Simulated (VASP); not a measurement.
# NbSN (P4/nmm) in VASP: further runs, part 2 of 2

VASP 6.6.1. Earlier steps stand in the parts before.

## Step 5: Single point, PBE (11.42 Å³/atom)

This run uses another cell than the first one, of 11.42 Å³/atom.

The input, INCAR:

```
SYSTEM = NbSN
PREC     = Accurate       ! precision mode
ENCUT    = 520            ! plane-wave cutoff, eV
EDIFF    = 1E-7           ! SCF threshold, eV
ISMEAR   = 0              ! smearing method
SIGMA    = 0.1            ! smearing width, eV
LREAL    = .False.        ! projectors in reciprocal space
LASPH    = .True.         ! aspherical terms in the spheres
NELM     = 100            ! most SCF steps
ALGO     = Normal         ! electronic algorithm
ISIF     = 2              ! what is computed and relaxed
LWAVE    = .False.        ! write WAVECAR
LCHARG   = .False.        ! write CHGCAR
GGA      = PE             ! functional
NBANDS   = 33             ! bands
```

The input, KPOINTS:

```
regular mesh
0
Gamma
  10 10 6
  0 0 0
```

The input, POSCAR:

```
NbSN
1.0
    3.4166379409      0.0000000000      0.0000000000
    0.0000000000      3.4166379409      0.0000000000
    0.0000000000      0.0000000000      5.8691136004
Nb S N
2 2 2
Direct
    0.5000000000      0.0000000000      0.1917003494
    0.0000000000      0.5000000000      0.8082996506
    0.5000000000      0.0000000000      0.6178714859
    0.0000000000      0.5000000000      0.3821285141
    0.5000000000      0.5000000000      0.0000000000
    0.0000000000      0.0000000000      0.0000000000
```

The run is started by

```sh
cat potpaw_PBE.64/Nb_sv/POTCAR potpaw_PBE.64/S/POTCAR potpaw_PBE.64/N/POTCAR > POTCAR
mpirun -np 1 vasp_std > vasp.out
```

It took 2.3 min on 1 thread of AMD EPYC 9R45 (Zen 5), shared host; peak memory 0.27 GiB.

The run converged. Its results:

```yaml
Free_energy: -49.2034 eV
Pressure: 31.7 GPa
Largest_force: 0.008 eV/Å
Band_gap_on_the_k_mesh: zero (bands 24 and 25 overlap by 0.31 eV)
```

Forces in eV/Å, atoms in the order of the input:
```
Nb   0.000  0.000 -0.007
Nb   0.000  0.000  0.007
S    0.000  0.000 -0.008
S    0.000  0.000  0.008
N    0.000  0.000  0.000
N    0.000  0.000  0.000
```

Stress tensor (GPa, compression positive):
```
31.69  0.00  0.00
 0.00 31.69  0.00
 0.00  0.00 31.59
```

Levels at points of the mesh, in eV from the Fermi level:
```tsv
k point	band 21	band 22	band 23	band 24	band 25	band 26	band 27	band 28
(0.00, 0.00, 0.00)	-2.94	-2.68	-0.22	0.19	0.19	0.34	0.92	2.06
(0.50, 0.00, 0.00)	-3.17	-3.17	-1.62	-1.62	1.40	1.40	1.80	1.80
(0.50, 0.50, 0.00)	-2.72	-2.72	-2.04	-2.04	1.62	1.62	3.67	3.67
(0.00, 0.00, 0.50)	-1.12	-1.12	-1.08	-1.08	-0.07	0.72	0.97	1.60
(0.50, 0.00, 0.50)	-2.62	-2.62	-1.52	-1.52	0.87	0.87	1.74	1.74
(0.50, 0.50, 0.50)	-2.59	-2.59	-2.04	-2.04	2.05	2.05	3.16	3.16
```

Caveat: the cell stands under pressure.

## Step 6: Single point, PBE (11.81 Å³/atom)

This run uses another cell than the first one, of 11.81 Å³/atom.

The input, INCAR:

```
ALGO     = Normal         # electronic algorithm
EDIFF    = 1E-6           # SCF threshold, eV
ENCUT    = 520            # plane-wave cutoff, eV
GGA      = PE             # functional
ISIF     = 2              # what is computed and relaxed
ISMEAR   = 0              # smearing method
LASPH    = T              # aspherical terms in the spheres
LCHARG   = T              # write CHGCAR
LELF     = T              # ELF
LREAL    = F              # projectors in reciprocal space
LVHAR    = T            
LWAVE    = F              # write WAVECAR
NBANDS   = 33             # bands
NELM     = 100            # most SCF steps
PREC     = Accurate       # precision mode
SIGMA    = 0.1            # smearing width, eV
```

The input, KPOINTS:

```
k-points
0
Gamma
  10 10 6
```

The input, POSCAR:

```
NbSN
1.0
    3.4578845472      0.0000000000      0.0000000000
    0.0000000000      3.4578845472      0.0000000000
    0.0000000000      0.0000000000      5.9252704347
Nb S N
2 2 2
Direct
    0.5000000000      0.0000000000      0.1898478639
    0.0000000000      0.5000000000      0.8101521361
    0.5000000000      0.0000000000      0.6174727925
    0.0000000000      0.5000000000      0.3825272075
    0.5000000000      0.5000000000      0.0000000000
    0.0000000000      0.0000000000      0.0000000000
```

Potentials or basis: VASP PAW PBE potentials, release 64 (Nb_sv, S, N).

The run is started by

```sh
cat potpaw_PBE.64/Nb_sv/POTCAR potpaw_PBE.64/S/POTCAR potpaw_PBE.64/N/POTCAR > POTCAR
mpirun -np 1 vasp_std > vasp.out
```

OUTCAR:

```text
EDIFF = 1E-6
   ENCUT = 520
   GGA = PE
   ISIF = 2
   ISMEAR = 0
   LASPH = T
   LREAL = F
   NELM = 100
   PREC = Accurate

 ion  position               nearest neighbor table
   1  0.500  0.000  0.190-   5 2.06   6 2.06   5 2.06   6 2.06   3 2.53   4 2.70   4 2.70   4 2.70
                             4 2.70
   2  0.000  0.500  0.810-   5 2.06   6 2.06   6 2.06   5 2.06   4 2.53   3 2.70   3 2.70   3 2.70
                             3 2.70
   3  0.500  0.000  0.617-   1 2.53   2 2.70   2 2.70   2 2.70   2 2.70
   4  0.000  0.500  0.383-   2 2.53   1 2.70   1 2.70   1 2.70   1 2.70
   5  0.500  0.500  0.000-   1 2.06   2 2.06   1 2.06   2 2.06
   6  0.000  0.000  0.000-   1 2.06   2 2.06   2 2.06   1 2.06

  LATTYP: Found a simple tetragonal cell.
 ALAT       =     3.4578845472
 C/A-ratio  =     1.7135535770

  Lattice vectors:

 A1 = (   3.4578845472,   0.0000000000,   0.0000000000)
 A2 = (   0.0000000000,   3.4578845472,   0.0000000000)
 A3 = (   0.0000000000,   0.0000000000,   5.9252704347)

[... 184 lines left out ...]

 E-fermi :  11.5844     XC(G=0): -12.5845

 val. band max:       11.5749885978   @ k =   0.2000   0.0000   0.5000
 cond. band min:      11.6025581398   @ k =   0.1000   0.0000   0.5000
 fundamental gap:      0.0275695420
 Fermi energy:        11.5843883825

 k-point     1 :       0.0000    0.0000    0.0000
  band No.  band energies     occupation
      1     -44.4481      2.00000
      2     -44.4006      2.00000
      3     -20.7694      2.00000
      4     -20.5330      2.00000
      5     -20.5330      2.00000
      6     -20.4006      2.00000
[... 853 lines left out ...]
     32      16.3884      0.00000
     33      17.1937      0.00000

 [... further k-points ...]

------------------------ aborting loop because EDIFF is reached ----------------------------------------

  FORCE on cell =-STRESS in cart. coord.  units (eV):
  Direction    XX          YY          ZZ          XY          YZ          ZX
  --------------------------------------------------------------------------------------
  -------------------------------------------------------------------------------------
  Total        9.5799051      9.5799051      9.5372897      0.0000000      0.0000000      0.0000000
  in kB      216.6419898    216.6419898    215.6782753      0.0000000      0.0000000      0.0000000
  external PRESSURE =     216.3207516 kB  Pullay stress =       0.0000000 kB

 VOLUME and BASIS-vectors are now :
 -----------------------------------------------------------------------------
  energy-cutoff  :      520.00
  volume of cell :       70.85
      direct lattice vectors                 reciprocal lattice vectors
     3.457884547  0.000000000  0.000000000     0.289194155  0.000000000  0.000000000
     0.000000000  3.457884547  0.000000000     0.000000000  0.289194155  0.000000000
     0.000000000  0.000000000  5.925270435     0.000000000  0.000000000  0.168768668

 POSITION                                       TOTAL-FORCE (eV/Angst)
 -----------------------------------------------------------------------------------
      1.72894      0.00000      1.12490         0.000000     -0.000000     -0.005096
      0.00000      1.72894      4.80037        -0.000000     -0.000000      0.005096
      1.72894      0.00000      3.65869         0.000000      0.000000     -0.008049
      0.00000      1.72894      2.26658        -0.000000     -0.000000      0.008049
      1.72894      1.72894      0.00000        -0.000000     -0.000000     -0.000000
      0.00000      0.00000      0.00000        -0.000000      0.000000     -0.000000
 -----------------------------------------------------------------------------------
    total drift:                                0.000000      0.000000     -0.000000

  FREE ENERGIE OF THE ION-ELECTRON SYSTEM (eV)
  ---------------------------------------------------
  free  energy   TOTEN  =       -49.5924371853 eV

  energy  without entropy=      -49.5892133698  energy(sigma->0) =      -49.59082528
```

stdout:

```text
POSCAR found type information on POSCAR NbS N
 POSCAR found :  3 types and       6 ions
 scaLAPACK will be used
 LDA part: xc-table for (Slater+PW92), standard interpolation
 POSCAR, INCAR and KPOINTS ok, starting setup
 FFT: planning ... GRIDC
 FFT: planning ... GRID_SOFT
 FFT: planning ... GRID
 WAVECAR not read
 entering main loop
```

Wall time 2 min (1 thread of AMD EPYC 9R45 (Zen 5), shared host); peak memory 0.27 GiB.

Results:

```
Free energy            : -49.5924 eV
Pressure               : 21.6 GPa
Largest force          : 0.008 eV/Å
Band gap on the k mesh : zero (bands 24 and 25 overlap by 0.28 eV)
```

Forces in eV/Å, atoms in the order of the input:
```
Nb   0.000  0.000 -0.005
Nb   0.000  0.000  0.005
S    0.000  0.000 -0.008
S    0.000  0.000  0.008
N    0.000  0.000  0.000
N    0.000  0.000  0.000
```

Levels at points of the mesh, in eV from the Fermi level:
| k point | band 20 | band 21 | band 22 | band 23 | band 24 | band 25 | band 26 | band 27 | band 28 | band 29 |
| --- | --- | --- | --- | --- | --- | --- | --- | --- | --- | --- |
| (0.00, 0.00, 0.00) | -2.86 | -2.86 | -2.63 | -0.21 | 0.16 | 0.16 | 0.52 | 0.92 | 1.96 | 2.96 |
| (0.50, 0.00, 0.00) | -3.38 | -3.13 | -3.13 | -1.57 | -1.57 | 1.30 | 1.30 | 1.77 | 1.77 | 2.76 |
| (0.50, 0.50, 0.00) | -3.90 | -2.56 | -2.56 | -2.09 | -2.09 | 1.49 | 1.49 | 3.48 | 3.48 | 3.94 |
| (0.00, 0.00, 0.50) | -1.26 | -1.16 | -1.16 | -1.01 | -1.01 | -0.08 | 0.74 | 0.94 | 1.66 | 3.37 |
| (0.50, 0.00, 0.50) | -2.70 | -2.50 | -2.50 | -1.44 | -1.44 | 0.90 | 0.90 | 1.66 | 1.66 | 2.96 |
| (0.50, 0.50, 0.50) | -3.22 | -2.56 | -2.56 | -2.09 | -2.09 | 1.96 | 1.96 | 2.97 | 2.97 | 3.55 |

Caveat: the cell stands under pressure.

## Step 7: Summary

```csv
task,cell,k mesh,cutoff (eV),gap on the mesh (eV),pressure (GPa),largest force (eV/Å)
relaxation of shape and atoms at fixed volume,"relaxed from a = 3.610, b = 3.610, c = 6.152 Å, 6 atoms, atomic positions A",10 × 10 × 6,600,none,-5.7,0.01
relaxation of shape and atoms at fixed volume,"relaxed from a = 3.646, b = 3.646, c = 6.208 Å, 6 atoms, atomic positions B",10 × 10 × 6,600,none,-10.1,0.01
single point,"a = 3.592, b = 3.592, c = 6.122 Å, 6 atoms, atomic positions C",6 × 6 × 4,520,none,-3.8,0.49
single point,"a = 3.417, b = 3.417, c = 5.869 Å, 6 atoms, atomic positions D",10 × 10 × 6,520,none,31.7,0.01
single point,"a = 3.458, b = 3.458, c = 5.925 Å, 6 atoms, atomic positions E",10 × 10 × 6,520,none,21.6,0.01
```

Alike in all rows: level PBE; potentials or basis VASP PAW PBE potentials, release 64 (Nb_sv, S, N); no spin polarisation; smearing gaussian 0.1 eV.

Caveats: the cell stands under pressure (at least some runs); the cell stands under tension (at least some runs).

Absolute energies hang on the potentials; compare differences alone.

The gap in the log of VASP goes by the Fermi energy; the results here count the filled bands.